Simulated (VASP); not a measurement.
## A single sheet of MoS2: relaxation and electronic structure

Aim: model a single sheet of MoS2 by a slab and find how far its highest filled level lies below the vacuum.

Calculated with VASP 6.6.1; r2SCAN, no spin polarisation; plane waves and PAW (S, Mo).

Most raw output is cut from this account.

## 1. Starting point

The cell holds 3 atoms: 2 S and 1 Mo. Its edges and angles: a = 3.184 Å, b = 3.184 Å, c = 18.104 Å, α = 90.0°, β = 90.0°, γ = 120.0°. It derives from MoS2. 1 sheet cut from a layered arrangement of the crystal. Vacuum lies along c.

Coordinates:

```
S Mo
1.0
     3.18372    0.00000    0.00000
    -1.59186    2.75718    0.00000
     0.00000    0.00000   18.10390
S Mo
2 1
Direct
  0.66667 0.33333 0.58572
  0.66667 0.33333 0.41428
  0.33333 0.66667 0.50000
```

## 2. Relaxing the slab

All atoms relax at the fixed cell.

Contents of INCAR:

```
SYSTEM = MoS2
PREC = Normal
ENCUT = 300
EDIFF = 1E-05
NELM = 120
ISMEAR = 0
SIGMA = 0.05
LREAL = .FALSE.
ALGO = Normal
METAGGA = R2SCAN
LASPH = .TRUE.
NBANDS = 15
LORBIT = 11
LWAVE = .FALSE.
LCHARG = .FALSE.
KPAR = 2
IBRION = 2
NSW = 40
ISIF = 2
EDIFFG = -0.03
POTIM = 0.4
MAXMIX = 40
IDIPOL = 3
LDIPOL = .TRUE.
DIPOL = 0.5 0.5 0.5
```

Contents of POSCAR:

```
MoS2
1.0
    3.1837189490      0.0000000000      0.0000000000
   -1.5918594750      2.7571814880      0.0000000000
    0.0000000000      0.0000000000     18.1039034533
S Mo
2 1
Direct
    0.6666666670      0.3333333330      0.5857247020
    0.6666666670      0.3333333330      0.4142752980
    0.3333333330      0.6666666670      0.4999964480
```

Contents of KPOINTS:

```
Automatic mesh
0
Gamma
9 9 1
0 0 0
```

The projector-augmented-wave data sets are S and Mo (PBE family, release 64).

The run is started by

```bash
$ mpirun -np 2 vasp_std
```

Wall time 55 s (2 MPI ranks of AMD EPYC 7R43, shared host); peak memory 0.22 GiB; 1.8 min of CPU time.

This run has no spin polarisation, so a moment on Mo, if there is one, isn't seen. The gap is read on the k-mesh alone, so it is an upper bound where the band edges lie off the mesh. The PAW data sets were made with PBE, which is usual practice but a small mismatch for other functionals. The data set Mo keeps the semicore shell frozen, which is cheaper and a little less accurate. The run keeps the 12 symmetry operations of its start, so it cannot find a distortion of lower symmetry.

No atom moved by 0.005 Å in the relaxation.

This step gave:

* electronic cycles: 27
* electrons: 18
* free energy (TOTEN): -44.94 eV
* Fermi energy: -2.150 eV
* labelled metallic, from the levels on this mesh: no
* dipole moment: 0, 0, -8.79e-4 e·Å
* gap on the k-mesh: 1.714 eV
* least direct gap on the k-mesh: 1.766 eV

The run ended after 2 ionic steps, 0.000 eV below its first step, once the forces on the free atoms met EDIFFG = -0.03.

Only the dipole across the slab is computed (IDIPOL = 3); zeros along the plane are no results.

## 3. Potential and states of the slab

A static run writes the electrostatic potential without exchange and correlation (LVHAR), which is flat in the vacuum and gives the level to count from. The dipole correction cancels the field that unlike faces would set up across the vacuum.

Contents of INCAR:

```
SYSTEM = MoS2
PREC = Normal
ENCUT = 300
EDIFF = 1E-06
NELM = 120
ISMEAR = 0
SIGMA = 0.05
LREAL = .FALSE.
ALGO = Normal
METAGGA = R2SCAN
LASPH = .TRUE.
NBANDS = 22
LORBIT = 11
LWAVE = .TRUE.
LCHARG = .TRUE.
IDIPOL = 3
LDIPOL = .TRUE.
DIPOL = 0.5 0.5 0.5
LVHAR = .TRUE.
LVACPOTAV = .TRUE.
LELF = .TRUE.
NEDOS = 1500
```

Contents of POSCAR:

```
MoS2
1.0
    3.1837189490      0.0000000000      0.0000000000
   -1.5918594750      2.7571814880      0.0000000000
    0.0000000000      0.0000000000     18.1039034533
S Mo
2 1
Direct
    0.6666666670      0.3333333330      0.5858869970
    0.6666666670      0.3333333330      0.4141130030
    0.3333333330      0.6666666670      0.4999964480
```

KPOINTS is that of step 2.

Contents of KPOINTS_OPT:

```
Line mode
14
Line-mode
Reciprocal
  0.00000000   0.00000000   0.00000000 GAMMA
  0.50000000   0.00000000   0.00000000 M

  0.50000000   0.00000000   0.00000000 M
  0.33333333   0.33333333   0.00000000 K

  0.33333333   0.33333333   0.00000000 K
  0.00000000   0.00000000   0.00000000 GAMMA
```

The run is started by

```bash
$ mpirun -np 2 vasp_std
```

Wall time 2 min (2 MPI ranks); peak memory 0.22 GiB.

Numbers from this step:

- electronic cycles: 21
- Fermi energy: -2.151 eV
- least gap on mesh and path: 1.714 eV
- least direct gap on mesh and path: 1.766 eV
- dipole moment: 0, 0, -8.72e-4 e·Å
- vacuum levels: 3.747, 3.765 eV
- ionisation potentials of the upper and lower face: 6.109, 6.127 eV
- electron affinities of the upper and lower face: 4.395, 4.413 eV

The electronic bands at the labelled points (eV, zero at the valence-band top; v1 is the highest filled band, c1 the lowest empty one):

| point | v4 | v3 | v2 | v1 | c1 | c2 | c3 | c4 |
| --- | --- | --- | --- | --- | --- | --- | --- | --- |
| Γ | -1.86 | -1.65 | -1.65 | 0.00 | 2.93 | 2.93 | 3.17 | 3.17 |
| 0.46 of the way | -2.57 | -2.07 | -1.34 | -0.66 | 2.33 | 2.54 | 3.02 | 3.88 |
| M | -3.39 | -2.00 | -1.10 | -0.69 | 2.30 | 2.84 | 4.21 | 4.52 |
| 0.46 of the way | -3.35 | -2.35 | -2.01 | -0.39 | 2.22 | 3.10 | 3.78 | 4.65 |
| K | -3.78 | -3.05 | -2.31 | -0.05 | 1.71 | 3.26 | 3.70 | 5.15 |
| 0.46 of the way | -3.45 | -2.20 | -1.22 | -0.87 | 2.08 | 2.60 | 2.96 | 4.50 |
| Γ | -1.86 | -1.65 | -1.65 | 0.00 | 2.93 | 2.93 | 3.17 | 3.17 |

Of the projections kept (S, Mo), the largest for each band there; the rest of the weight can lie on other orbitals:

| point | v4 | v3 | v2 | v1 | c1 | c2 | c3 | c4 |
| --- | --- | --- | --- | --- | --- | --- | --- | --- |
| Γ | S 0.90 | Mo 0.64 | Mo 0.64 | Mo 0.81 | S 0.50 | S 0.50 | S 0.58 | S 0.58 |
| M | Mo 0.59 | S 0.71 | S 0.77 | Mo 0.74 | Mo 0.96 | Mo 0.92 | Mo 0.66 | Mo 0.61 |
| K | S 0.60 | S 0.80 | S 0.60 | Mo 0.85 | Mo 0.93 | Mo 0.78 | Mo 0.81 | Mo 0.70 |
| Γ | S 0.90 | Mo 0.64 | Mo 0.64 | Mo 0.81 | S 0.50 | S 0.50 | S 0.58 | S 0.58 |

The density of states has structure finer than the step of the table below, so its rows give means over 1 eV, whole bins alone (the curve runs from -12.0 to 9.71 eV). Peaks (eV: height): total -4.0: 8.72, -2.0: 10.1, 2.3: 11.3, 8.8: 9.33; S p -5.4: 2.72, -4.0: 2.92, -2.0: 4.20, -1.3: 2.28; Mo s -4.0: 0.630, 6.9: 0.592, 7.7: 0.527, 9.4: 0.609; Mo d 2.1: 3.74, 2.3: 7.66, 2.7: 5.70, 3.3: 3.75.

Density of states against energy, zero at the valence-band top; means over each step; values in states/eV/cell:

| energy (eV) | total | S p | Mo s | Mo d |
| --- | --- | --- | --- | --- |
| -7 | 0 | 0 | 0 | 0 |
| -6 | 0.890 | 0.273 | 0.0805 | 0.174 |
| -5 | 2.23 | 0.729 | 0.0650 | 0.578 |
| -4 | 2.53 | 0.833 | 0.122 | 0.576 |
| -3 | 2.80 | 0.977 | 0.0132 | 0.975 |
| -2 | 2.51 | 1.04 | 0.0109 | 0.607 |
| -1 | 2.20 | 0.698 | 0.00996 | 0.784 |
| 0 | 0.778 | 0.118 | 0.00687 | 0.488 |
| 1 | 0 | 0 | 0 | 0 |
| 2 | 1.97 | 0.283 | 0.0147 | 1.29 |
| 3 | 3.40 | 0.630 | 0.0189 | 1.97 |
| 4 | 1.74 | 0.425 | 0 | 0.839 |
| 5 | 0.923 | 0.210 | 0 | 0.485 |
| 6 | 0.211 | 0.00314 | 0.00187 | 0.00271 |
| 7 | 1.41 | 0.0380 | 0.0992 | 0.0509 |
| 8 | 2.26 | 0.0816 | 0.136 | 0.0913 |
| 9 | 3.21 | 0.159 | 0.168 | 0.112 |

Zero at the Fermi level. Table of planar average of the electrostatic potential by height:

| height (Å) | planar average of the electrostatic potential (eV) |
| --- | --- |
| 0.0 | 5.91 |
| 0.5 | 5.92 |
| 1.0 | 5.92 |
| 1.5 | 5.92 |
| 2.0 | 5.92 |
| 2.5 | 5.92 |
| 3.0 | 5.92 |
| 3.5 | 5.92 |
| 4.0 | 5.92 |
| 4.5 | 5.92 |
| 5.0 | 5.90 |
| 5.5 | 5.83 |
| 6.0 | 5.48 |
| 6.5 | 3.72 |
| 7.0 | -5.14 |
| 7.5 | -14.0 |
| 8.0 | -8.25 |
| 8.5 | -5.96 |
| 9.0 | -8.39 |
| 9.5 | -6.64 |
| 10.0 | -6.64 |
| 10.5 | -13.8 |
| 11.0 | -7.95 |
| 11.5 | 2.90 |
| 12.0 | 5.29 |
| 12.5 | 5.78 |
| 13.0 | 5.88 |
| 13.5 | 5.90 |
| 14.0 | 5.90 |
| 14.5 | 5.90 |
| 15.0 | 5.90 |
| 15.5 | 5.90 |
| 16.0 | 5.90 |
| 16.5 | 5.90 |
| 17.0 | 5.90 |
| 17.5 | 5.90 |

Density of states in the PAW spheres, an atom over height of the layer and energy from the Fermi level.

Ten even steps from '_' (0.00 states/eV) to '@' (1.54 states/eV), each cell a mean:
```
______
______
__==__
..@@..
::##::
--::--
======
--++--
..==..
..--..
==@@==
::==::
==##==
......
..::..
--##--
::==::
__..__
______
______
______
______
```
Columns: height of the layer (Å) from 7.5 to 10.6; rows upwards: energy from the Fermi level (eV) from -7.9 to 0.5.

Valence density in the ca plane at fractional y = 0.333, with atoms of S within 0.2 Å of it. It is the smooth field of the valence electrons, not physical close to the nuclei.

Ten even steps from '0' (0.0 e/Å³) to '9' (1.1 e/Å³), each cell a mean:
```
00000000000000003677422368741000000000000000
00000000000000016979622488883000000000000000
00000000000000027817732483394100000000000000
00000000000000015989622488883000000000000000
00000000000000002576422357631000000000000000
00000000000000000122233222210000000000000000
00000000000000000011233211100000000000000000
00000000000000001233233223210000000000000000
```
Columns run along c (18.1 Å), rows up along a (3.2 Å). Atoms in or near the plane, at fractional coordinates: S at (0.59, 0.67), S at (0.41, 0.67).

ELF in the ca plane at fractional y = 0.333, with atoms of S within 0.2 Å of it. It is the smooth field of the valence electrons, not physical close to the nuclei.

Ten even steps from '0' (0.00) to '9' (0.95), each cell a mean:
```
00000000000003578888731488898752000000000000
00000000000004799867742676799873000000000000
00000000000014899845742674599963000000000000
00000000000023799977732587799872000000000000
00000000000003468888622478887522000000000000
00000000000000013454211235432101000000000000
00000000000010000122111112110001000000000000
00000000000001124565322246653100000000000000
```
Columns run along c (18.1 Å), rows up along a (3.2 Å). Atoms in or near the plane, at fractional coordinates: S at (0.59, 0.67), S at (0.41, 0.67).

Electrostatic potential energy in the ca plane at fractional y = 0.333, with atoms of S within 0.2 Å of it. With pseudopotentials it is smooth inside the atoms' cores, unlike the true potential.

Ten even steps from '0' (-67 eV) to '9' (4 eV), each cell a mean:
```
99999999999999999757888886689999999999999999
99999999999999997101799840049999999999999999
99999999999999996000699820028999999999999999
99999999999999997202799850059999999999999999
99999999999999999767888887789999999999999999
99999999999999999999877889999999999999999999
99999999999999999999877789999999999999999999
99999999999999999999887889999999999999999999
```
Columns run along c (18.1 Å; values clipped at the 3rd and 97th percentile), rows up along a (3.2 Å). Atoms in or near the plane, at fractional coordinates: S at (0.59, 0.67), S at (0.41, 0.67).

The map of layer states is cut here 0.5 eV above the Fermi level, so it leaves out the states above that.

The vacuum level lies 6.11 eV above the highest filled level at the upper face; both faces agree, as the slab has next to no dipole.

The program found no field-free point at its default tolerance, but its printed level agrees with the flat part of the planar average.

## 4. Putting the energies together

This step: slab, r2SCAN; plane waves and PAW (VASP 6.6.1).

No new run; the numbers come from the runs before.

This step gave:

| Item | Value |
| --- | --- |
| ionisation potential at the upper face | 6.109 eV |

## 5. Slab, bad settings

This step: r2SCAN, no spin polarisation; plane waves and PAW (S, Mo) (VASP 6.6.1).

As a lesson, the run is repeated with a fault in its input.

Contents of INCAR:

```
SYSTEM = MoS2
PREC = Normal
ENCUT = 300
EDIFF = 1E-05
NELM = 96
ISMEAR = 0
SIGMA = 0.05
LREAL = .FALSE.
ALGO = Normal
METAGGA = R2SCAN
LASPH = .TRUE.
NBANDS = 15
LORBIT = 11
LWAVE = .FALSE.
LCHARG = .FALSE.
KPAR = 2
IDIPOL = 3
LDIPOL = .TRUE.
DIPOL = 0.5 0.5 0.5
LVHAR = .TRUE.
LVACPOTAV = .TRUE.
```

Contents of POSCAR:

```
MoS2
1.0
    3.1837189490      0.0000000000      0.0000000000
   -1.5918594750      2.7571814880      0.0000000000
    0.0000000000      0.0000000000     18.1039034533
S Mo
2 1
Direct
    0.6666700000      0.3333300000      0.5858900000
    0.6666700000      0.3333300000      0.4141100000
    0.6862800000      0.3261300000      0.5823300000
```

KPOINTS is that of step 3.

The run is started by

```bash
$ mpirun -np 2 vasp_std
```

Run time: 2.4 min. Hardware: 2 MPI ranks; peak memory 0.26 GiB; 4.8 min of CPU time.

The fault in the input: overlapping atoms. The run ended without an error; the comparison shows what it cost.

Against the run that it repeats, EDIFF and NBANDS also differ.

Side by side:

| quantity | this run | the run it repeats | difference |
| --- | --- | --- | --- |
| energy at zero smearing (eV) | 4362.4 | -44.941 | 4407 |
| free energy (TOTEN) (eV) | 4362.4 | -44.941 | 4407 |
| Fermi energy (eV) | -2.2335 | -2.1505 | -0.0830 |
| electronic cycles | 25 | 21 | 4 |

The energy at zero smearing changes sign: 4362 eV against -44.9 eV.

The energy is off by more than 1 eV an atom and means nothing for this system.

## 6. Results

```yaml
ionisation_potential_of_the_slab: 6.11 eV
```

What this shows: The ionisation potential is 6.11 eV at the upper face and 6.13 eV at the lower. The atoms hardly moved within the symmetry of the start. Semilocal band edges put the ionisation potential too low and the gap too small. The cell in the plane was kept as given and was not relaxed here. The slab has a gap, so the level below the vacuum is counted from the highest filled level.

[Lines on the potential files, build, host, timing and source positions are cut from VASP's logs without a mark.]

[Logs are printed without paths, hosts, clocks, repeated set-up lines and the standing remarks that a program may print on its own settings, such as how far it seeks lower states.]

[Hosts, paths, dates, database ids (printed as entryN), source tags and the programs' standing remarks are cut or masked in the printed files.]

[In band tables of VASP the shares of atoms and orbitals are scaled to a sum of 1 inside the atoms' spheres.]

[Runs that stopped without an error message from VASP are left out.]
